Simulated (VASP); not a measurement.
# ZrIn3 (I4/mmm) in VASP: a series of runs

The runs below take ZrIn3 through single point, with PBE.

All numbers are computed with VASP 6.6.1; they aren't measurements. Logs are shortened: lines on timing, memory, paths and dates and some standing lists are left out, and cuts for length are marked.

**1. Starting point**

It takes space group I4/mmm (No. 139, tetragonal). Conventional cell: a = 4.263 Å, b = 4.263 Å, c = 9.870 Å, α = 90.00°, β = 90.00°, γ = 90.00°. In (site symmetry 4/mmm) has 4 Zr at 3.01 Å and 8 In at 3.26 Å as nearest neighbours. In (site symmetry -4m2) has 8 In at 3.01 to 3.26 Å and 4 Zr at 3.26 Å as nearest neighbours. Zr (site symmetry 4/mmm) is surrounded by 12 In at 3.01 to 3.26 Å.

The cell comes from a database or a generator and needn't be the stable form of this composition.

**2. Single point, PBE**

INCAR

```
ADDGRID = False
ALGO = Normal
EDIFF = 1E-6
ENCUT = 600
GGA = PE
ISIF = 2
ISMEAR = 1
LASPH = True
LCHARG = False
LREAL = False
LWAVE = False
NELM = 100
PREC = Accurate
SIGMA = 0.2
```

KPOINTS

```
k-points
0
Gamma
  6 6 6
```

POSCAR

```
ZrIn3
1.0
   -2.1315156524      2.1315156524      4.9351089077
    2.1315156524     -2.1315156524      4.9351089077
    2.1315156524      2.1315156524     -4.9351089077
In Zr
3 1
Direct
    0.5000000000      0.5000000000      0.0000000000
    0.7500000000      0.2500000000      0.5000000000
    0.2500000000      0.7500000000      0.5000000000
    0.0000000000      0.0000000000      0.0000000000
```

Potentials or basis: VASP PAW PBE potentials, release 64 (In, Zr_sv).

Started as:

```
cat potpaw_PBE.64/In/POTCAR potpaw_PBE.64/Zr_sv/POTCAR > POTCAR
mpirun -np 1 vasp_std > vasp.out
```

OUTCAR:

```text
EDIFF = 1E-6
   ENCUT = 600
   GGA = PE
   ISIF = 2
   ISMEAR = 1
   LASPH = True
   LREAL = False
   NELM = 100
   PREC = Accurate

 Found     30 irreducible k-points:

 Following reciprocal coordinates:
            Coordinates               Weight
  0.000000  0.000000  0.000000      1.000000
  0.166667  0.000000 -0.000000      8.000000
  0.333333  0.000000 -0.000000      8.000000
  0.500000  0.000000  0.000000      4.000000
  0.166667  0.166667  0.000000      8.000000
  0.333333  0.166667  0.000000     16.000000
   k-points           NKPTS =     30   k-points in BZ     NKDIM =     30   number of bands    NBANDS=     14
   number of dos      NEDOS =    301   number of ions     NIONS =      4
   total plane-waves  NPLWV = 110592
   dimension x,y,z NGX =    48 NGY =   48 NGZ =   48
   dimension x,y,z NGXF=    96 NGYF=   96 NGZF=   96
   ions per type =               3   1
   NGX,Y,Z   is equivalent  to a cutoff of  13.80, 13.80, 13.80 a.u.
   NGXF,Y,Z  is equivalent  to a cutoff of  27.60, 27.60, 27.60 a.u.
 SYSTEM =  unknown system
   PREC   = accura    normal or accurate (medium, high low for compatibility)
   ISTART =      0    job   : 0-new  1-cont  2-samecut
   ICHARG =      2    charge: 1-file 2-atom 10-const
   ISPIN  =      1    spin polarized calculation?
   LNONCOLLINEAR =      F non collinear calculations
   LSORBIT =      F    spin-orbit coupling
   LASPH  =      T    aspherical Exc in radial PAW
   ENCUT  =  600.0 eV  44.10 Ry    6.64 a.u.  11.55 11.55 11.55*2*pi/ulx,y,z
   NELM   =    100;   NELMIN=  2; NELMDL= -5     # of ELM steps
   EDIFF  = 0.1E-05   stopping-criterion for ELM
   LREAL  =      F    real-space projection
   EDIFFG = 0.1E-04   stopping-criterion for IOM
   NSW    =      0    number of steps for IOM
   IBRION =     -1    ionic relax: 0-MD 1-quasi-New 2-CG
   NFREE  =      0    steps in history (QN), initial steepest desc. (CG)
   ISIF   =      2    stress and relaxation
   ISYM   =      2    0-nonsym 1-usesym 2-fastsym
   POTIM  = 0.5000    time-step for ionic-motion
   TEBEG  =    0.0;   TEEND  =   0.0 temperature during run
   PSTRESS=    0.0 pullay stress
   NELECT =      21.0000    total number of electrons
   NUPDOWN=      -1.0000    fix difference up-down
   EMIN   =  10.00;   EMAX   =-10.00  energy-range for DOS
   EFERMI =   0.00;   METHOD = LEGACY
   ISMEAR =     1;   SIGMA  =   0.20  broadening in eV -4-tet -1-fermi 0-gaus
   EFERMI_NEDOS =   21; number of points for ismear=-14 and -15
   IALGO  =     38    algorithm
   IMIX   =      4    mixing-type and parameters
     AMIX     =   0.40;   BMIX     =  1.00
     AMIX_MAG =   1.60;   BMIX_MAG =  1.00
  volume/ion in A,a.u.               =      22.42       151.31
  Fermi-wavevector in a.u.,A,eV,Ry     =   1.009028  1.906787 13.852609  1.018138
  Thomas-Fermi vector in A             =   2.141931
   LORBIT       =      0    0 simple, 1 ext, 2 COOP (PROOUT), +10 PAW based schemes
   GGA     = PE    functional components
   LHFCALC =     F    Hartree Fock is set to
   AEXX    =    0.0000 exact exchange contribution
   IVDW    =     0    specifies the selected vdW correction
   LEPSILON=     F    determine dielectric tensor
   LRPA    =     F    only Hartree local field effects (RPA)
 non-spin polarized calculation
 Methfessel and Paxton  Order N= 1 SIGMA  =   0.20
  energy-cutoff  :      600.00
  volume of cell :       89.69
 maximum number of plane-waves:      3017
 NGX is ok and might be reduce to    48
   NGX = 23   NGY = 23   NGZ = 23

 number of electron      21.0000000 magnetization

 Free energy of the ion-electron system (eV)
  ---------------------------------------------------
  ext. energy  EPLUGINS =         0.00000000
  ---------------------------------------------------
  free energy    TOTEN  =       -17.06272033 eV

  energy without entropy =      -17.06918910  energy(sigma->0) =      -17.06487659

 E-fermi :   6.9484     XC(G=0): -10.6537

 val. band max:        6.9440484175   @ k =  -0.3333  -0.3333   0.1667
 cond. band min:       7.0590148225   @ k =   0.3333   0.0000  -0.0000
 fundamental gap:      0.1149664051
 Fermi energy:         6.9484048616

 k-point     1 :       0.0000    0.0000    0.0000
  band No.  band energies     occupation
      1     -42.0730      2.00000
      2     -20.1466      2.00000
      3     -20.1466      2.00000
      4     -20.0603      2.00000
      5      -2.6191      2.00000
      6       3.3243      2.00000
      7       4.4392      2.00000
      8       5.8274      2.00000
      9       5.8274      2.00000
     10       5.8558      2.00000
     11       7.1001      0.04260
     12       8.4041     -0.00000
     13       8.9537     -0.00000
     14       8.9537     -0.00000

 k-point     2 :       0.1667    0.0000   -0.0000
  band No.  band energies     occupation
      1     -42.0728      2.00000
      2     -20.1543      2.00000
      3     -20.1422      2.00000
      4     -20.0594      2.00000
      5      -2.3106      2.00000
      6       2.9544      2.00000
      7       4.1907      2.00000
      8       5.0735      2.00000
      9       5.6919      2.00000
     10       6.0453      2.00000
     11       7.2832     -0.03939
     12       8.1295     -0.00000
     13       8.7164     -0.00000
     14       9.5340     -0.00000

 k-point     3 :       0.3333    0.0000   -0.0000
  band No.  band energies     occupation
      1     -42.0725      2.00000
      2     -20.1699      2.00000
      3     -20.1334      2.00000
      4     -20.0578      2.00000
      5      -1.4085      2.00000
      6       1.7600      2.00000
      7       3.3258      2.00000
      8       4.3722      2.00000
      9       6.0613      2.00000
     10       6.2841      2.00003
     11       7.0590      0.20434
     12       8.2568     -0.00000
     13       9.1972     -0.00000
     14       9.9275     -0.00000

 k-point     4 :       0.5000    0.0000    0.0000
  band No.  band energies     occupation
      1     -42.0723      2.00000
      2     -20.1776      2.00000
      3     -20.1290      2.00000
      4     -20.0569      2.00000
      5      -0.1209      2.00000
      6       0.1630      2.00000
      7       3.5395      2.00000
      8       3.5945      2.00000
      9       5.8188      2.00000
     10       6.6429      2.05283
     11       7.5269     -0.00034
     12       8.7211     -0.00000
     13       9.5045     -0.00000
     14       9.6352     -0.00000

 k-point     5 :       0.1667    0.1667    0.0000
  band No.  band energies     occupation
      1     -42.0725      2.00000
      2     -20.1543      2.00000
      3     -20.1482      2.00000
      4     -20.0591      2.00000
      5      -1.9146      2.00000
      6       2.3589      2.00000
      7       3.8647      2.00000
      8       5.1686      2.00000
      9       5.6164      2.00000
     10       5.7869      2.00000
     11       6.7286      2.06519
     12       9.0402     -0.00000
     13       9.0923     -0.00000
     14       9.2897     -0.00000

 k-point     6 :       0.3333    0.1667    0.0000
  band No.  band energies     occupation
      1     -42.0719      2.00000
      2     -20.1693      2.00000
      3     -20.1443      2.00000
      4     -20.0573      2.00000
      5      -0.9496      2.00000
      6       1.6272      2.00000
      7       2.8191      2.00000
      8       4.6955      2.00000
      9       5.3729      2.00000
     10       6.4500      2.00240
     11       6.7099      2.07058
     12       8.5698     -0.00000
     13       8.7595     -0.00000
     14       9.2922     -0.00000

 [... further k-points ...]

------------------------ aborting loop because EDIFF is reached ----------------------------------------

  FORCE on cell =-STRESS in cart. coord.  units (eV):
  Direction    XX          YY          ZZ          XY          YZ          ZX
  --------------------------------------------------------------------------------------
  -------------------------------------------------------------------------------------
  Total        1.1034317      1.1034317      1.0060011      0.0000000     -0.0000000      0.0000000
  in kB       19.7116162     19.7116162     17.9711250      0.0000000     -0.0000000      0.0000000
  external PRESSURE =      19.1314525 kB  Pullay stress =       0.0000000 kB

 VOLUME and BASIS-vectors are now :
 -----------------------------------------------------------------------------
  energy-cutoff  :      600.00
  volume of cell :       89.69
      direct lattice vectors                 reciprocal lattice vectors
    -2.131515652  2.131515652  4.935108908     0.000000000  0.234574867  0.101314887
     2.131515652 -2.131515652  4.935108908     0.234574867  0.000000000  0.101314887
     2.131515652  2.131515652 -4.935108908     0.234574867  0.234574867  0.000000000

 POSITION                                       TOTAL-FORCE (eV/Angst)
 -----------------------------------------------------------------------------------
      0.00000      0.00000      4.93511         0.000000      0.000000      0.000000
      0.00000      2.13152      2.46755        -0.000000      0.000000     -0.000000
      2.13152      0.00000      2.46755        -0.000000     -0.000000      0.000000
      0.00000      0.00000      0.00000         0.000000      0.000000      0.000000
 -----------------------------------------------------------------------------------
    total drift:                                0.000000     -0.000000     -0.000000

  FREE ENERGIE OF THE ION-ELECTRON SYSTEM (eV)
  ---------------------------------------------------
  free  energy   TOTEN  =       -17.0627203328 eV

  energy  without entropy=      -17.0691891023  energy(sigma->0) =      -17.06487659
```

Run time: 39 s. Hardware: 1 thread of Intel Xeon 6975P-C (Granite Rapids), shared host; peak memory 0.34 GiB.

These settings aren't checked as converged: the numbers below hold their error.

Results:

- Free energy: -17.0627 eV
- Pressure: 1.9 GPa
- Band gap on the k mesh: none (metal or under the smearing width)

**3. Single point, PBE**

INCAR, as its differences from that of step 2:

```diff
@@ -3,3 +3,3 @@
 EDIFF = 1E-6
-ENCUT = 600
+ENCUT = 350
 GGA = PE
```

KPOINTS

```
k-points
0
Gamma
  8 8 8
```

POSCAR is that of step 2.

Potentials or basis: VASP PAW PBE potentials, release 64 (In, Zr_sv).

Started as:

```
cat potpaw_PBE.64/In/POTCAR potpaw_PBE.64/Zr_sv/POTCAR > POTCAR
mpirun -np 1 vasp_std > vasp.out
```

Wall time 28 s (1 thread of Intel Xeon 6975P-C (Granite Rapids), shared host); peak memory 0.23 GiB.

These settings aren't checked as converged: the numbers below hold their error.

Results:

| Quantity | Value |
| --- | --- |
| Free energy | -17.0577 eV |
| Pressure | 1.8 GPa |
| Band gap on the k mesh | none (metal or under the smearing width) |

(Part 1 of 2 ends here.)
